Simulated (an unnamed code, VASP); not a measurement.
# Cross-check of Sc2C between VASP and the unnamed code, part 2 of 2

Aim: how closely do two programs agree when they are given the same cell, functional and k mesh? The cell is taken from a series of runs on this material, whose earlier steps may have relaxed, scaled, displaced or heated it; both programs get it as it stands.

VASP 6.6.1 and the unnamed code.

So far: Starting point; the unnamed code: relaxation of cell and atoms, PBEsol; VASP: relaxation of cell and atoms, PBEsol.

### 3. VASP: relaxation of cell and atoms, PBEsol (continued)

Level of this step: VASP Kohn-Sham DFT of a periodic cell, PBEsol, VASP PAW PBE potentials, recommended; plane waves and PAW (Sc_sv, C) (VASP).

Numbers of over 12 decimals in the logs are rounded to 6 here.

From OUTCAR (step 3):

```text
 ion  position               nearest neighbor table
   1  0.667  0.333  0.717-   3 2.26   3 2.26   3 2.26   2 3.09   2 3.09   2 3.09
   2  0.333  0.667  0.283-   3 2.26   3 2.26   3 2.26   1 3.09   1 3.09   1 3.09
   3  0.000  0.000  0.500-   1 2.26   2 2.26   2 2.26   1 2.26   1 2.26   2 2.26

----------------------------------------------------------------------------------------

  volume of cell :      52.6686

  direct lattice vectors                    reciprocal lattice vectors
     3.287972734  0.000000000  0.000000000     0.304138775  0.175594604  0.000000000
    -1.643986367  2.847467915  0.000000000     0.000000000  0.351189207  0.000000000
     0.000000000  0.000000000  5.625548285     0.000000000  0.000000000  0.177760451

 Following reciprocal coordinates:
            Coordinates               Weight
  0.000000  0.000000  0.000000      1.000000
  0.111111  0.000000  0.000000      6.000000
  0.222222  0.000000  0.000000      6.000000
  0.333333  0.000000  0.000000      6.000000
  0.444444  0.000000  0.000000      6.000000
  0.111111  0.111111  0.000000      6.000000
  0.222222  0.111111  0.000000     12.000000
  0.333333  0.111111  0.000000     12.000000
  0.444444  0.111111  0.000000      6.000000
  0.222222  0.222222  0.000000      6.000000
  0.333333  0.222222  0.000000     12.000000
  0.333333  0.333333  0.000000      2.000000
  0.000000  0.000000  0.166667      2.000000
  0.111111  0.000000  0.166667      6.000000
  0.000000  0.111111  0.166667      6.000000
  0.222222  0.000000  0.166667      6.000000
  0.000000  0.222222  0.166667      6.000000
  0.333333  0.000000  0.166667      6.000000
  0.000000  0.333333  0.166667      6.000000
  0.444444  0.000000  0.166667      6.000000
  0.000000  0.444444  0.166667      6.000000
  0.111111  0.111111  0.166667     12.000000
  0.222222  0.111111  0.166667     12.000000
 -0.111111  0.333333  0.166667     12.000000
 [... further k-points ...]
[...]
6     -23.2348      2.00000
      7     -23.2110      2.00000
      8     -23.2110      2.00000
      9      -5.9402      2.00000
     10       0.0148      2.00000
     11       2.2288      2.00000
     12       2.7085      2.00000
     13       2.7085      2.00000
     14       5.7390     -0.00000
     15       5.9872     -0.00000
     16       5.9872     -0.00000
     17       6.9191     -0.00000

 k-point    14 :       0.1111    0.0000    0.1667
  band No.  band energies     occupation
      1     -44.6700      2.00000
      2     -44.6074      2.00000
      3     -23.6219      2.00000
      4     -23.3102      2.00000
      5     -23.2749      2.00000
      6     -23.2514      2.00000
      7     -23.2232      2.00000
      8     -23.2147      2.00000
      9      -5.8082      2.00000
     10       0.2482      2.00000
     11       1.9112      2.00000
     12       2.7456      2.00000
     13       2.8172      2.00000
     14       5.6178     -0.00000
     15       5.7214     -0.00000
     16       6.0884     -0.00000
     17       6.7002     -0.00000

 k-point    15 :       0.0000    0.1111    0.1667
  band No.  band energies     occupation
      1     -44.6700      2.00000
      2     -44.6074      2.00000
      3     -23.6216      2.00000
      4     -23.3131      2.00000
      5     -23.2754      2.00000
      6     -23.2453      2.00000
      7     -23.2267      2.00000
      8     -23.2142      2.00000
      9      -5.8071      2.00000
     10       0.2328      2.00000
     11       1.8679      2.00000
     12       2.7195      2.00000
     13       2.9373      2.00000
     14       5.5254     -0.00000
     15       5.8420     -0.00000
     16       6.1895     -0.00000
     17       6.4658     -0.00000

 k-point    16 :       0.2222    0.0000    0.1667
  band No.  band energies     occupation
      1     -44.6530      2.00000
      2     -44.6004      2.00000
      3     -23.5983      2.00000
      4     -23.4129      2.00000
      5     -23.3289      2.00000
      6     -23.3080      2.00000
      7     -23.2323      2.00000
      8     -23.2265      2.00000
      9      -5.4757      2.00000
     10       0.8859      2.00000
     11       1.3714      2.00000
     12       2.7734      2.00000
     13       2.8994      2.00000
     14       4.8372     -0.00000
     15       5.4545     -0.00000
     16       6.3449     -0.00000
     17       6.7072     -0.00000

 [... further k-points ...]

------------------------ aborting loop because EDIFF is reached ----------------------------------------

  FORCE on cell =-STRESS in cart. coord.  units (eV):
  Direction    XX          YY          ZZ          XY          YZ          ZX
  --------------------------------------------------------------------------------------
  augment    56.21295    56.21295    55.98745     0.00000    -0.00000     0.00000
  -------------------------------------------------------------------------------------
  Total       -0.0013676     -0.0013676     -0.0010705     -0.0000000     -0.0000000     -0.0000000
  in kB       -0.0415486     -0.0415486     -0.0325231     -0.0000000     -0.0000000     -0.0000000
  external PRESSURE =      -0.0385401 kB  Pullay stress =       0.0000000 kB

 VOLUME and BASIS-vectors are now :
 -----------------------------------------------------------------------------
  energy-cutoff  :      600.00
  volume of cell :       52.74
      direct lattice vectors                 reciprocal lattice vectors
     3.290116717  0.000000000  0.000000000     0.303940585  0.175480179 -0.000000000
    -1.645058358  2.849324658 -0.000000000    -0.000000000  0.350960357  0.000000000
     0.000000000 -0.000000000  5.625308015    -0.000000000  0.000000000  0.177768044

 POSITION                                       TOTAL-FORCE (eV/Angst)
 -----------------------------------------------------------------------------------
      1.64506      0.94977      4.03638        -0.000000      0.000000     -0.000960
     -0.00000      1.89955      1.58893         0.000000     -0.000000      0.000960
      1.64506      2.84932      2.81265        -0.000000      0.000000      0.000000
 -----------------------------------------------------------------------------------
    total drift:                                0.000000      0.000000      0.000000

  FREE ENERGIE OF THE ION-ELECTRON SYSTEM (eV)
  ---------------------------------------------------
  free  energy   TOTEN  =       -24.2155648323 eV

  energy  without entropy=      -24.2117889878  energy(sigma->0) =      -24.21430622

 reached required accuracy - stopping structural energy minimisation

[... 8 further parts left out ...]
```

### 4. Differences

Known differences besides the potentials themselves: the cutoff is 420 eV in the unnamed code and 600 eV in VASP; the unnamed code makes its cores anew for this functional, VASP keeps those of its PBE data sets; the unnamed code adds a Pulay correction to the stress that steers its cell, VASP none. Total energies have different zeros and are not compared.

The two programs side by side:

```
                                         quantity  unnamed  VASP  difference
                                      volume (Å³)   52.63  52.74     -0.21 %
edge a after relaxation, in the typed setting (Å)   3.287  3.290     -0.08 %
edge c after relaxation, in the typed setting (Å)   5.623  5.625     -0.04 %
```

### 5. Results

| Quantity | Value |
| --- | --- |
| difference in volume (relaxation of cell and atoms, PBEsol) | -0.21 % |

What this shows: The difference in volume is -0.21 % (relaxation of cell and atoms, PBEsol), within the 1.2 % picked in this series as the mark of a large difference, as far as the stopping tolerances let one tell. Such differences can come from data sets, numerical settings and the points named under the comparisons, not from the functional's error against experiment.

Run times and hardware (cell relaxation, PBEsol, Sc2C, 3 atoms, k-mesh 9×9×6), on shared hosts:

| program | cutoff | hardware | wall time |
| --- | --- | --- | --- |
| VASP | 600 eV | 1 MPI rank of an x86-64 processor (model not recorded) | not given |
| unnamed code | 420 eV | 4 threads of Arm Neoverse V2 | 3.2 s |

[Lines on the potential files, build, host, timing and source positions are cut from VASP's logs without a mark.]

[Logs are printed without paths, hosts, clocks, repeated set-up lines and the standing remarks that a program may print on its own settings, such as how far it seeks lower states.]

[Hosts, paths, dates, database ids (printed as entryN), source tags and the programs' standing remarks are cut or masked in the printed files.]

[VASP runs that did not converge can be left out without a line of their own.]
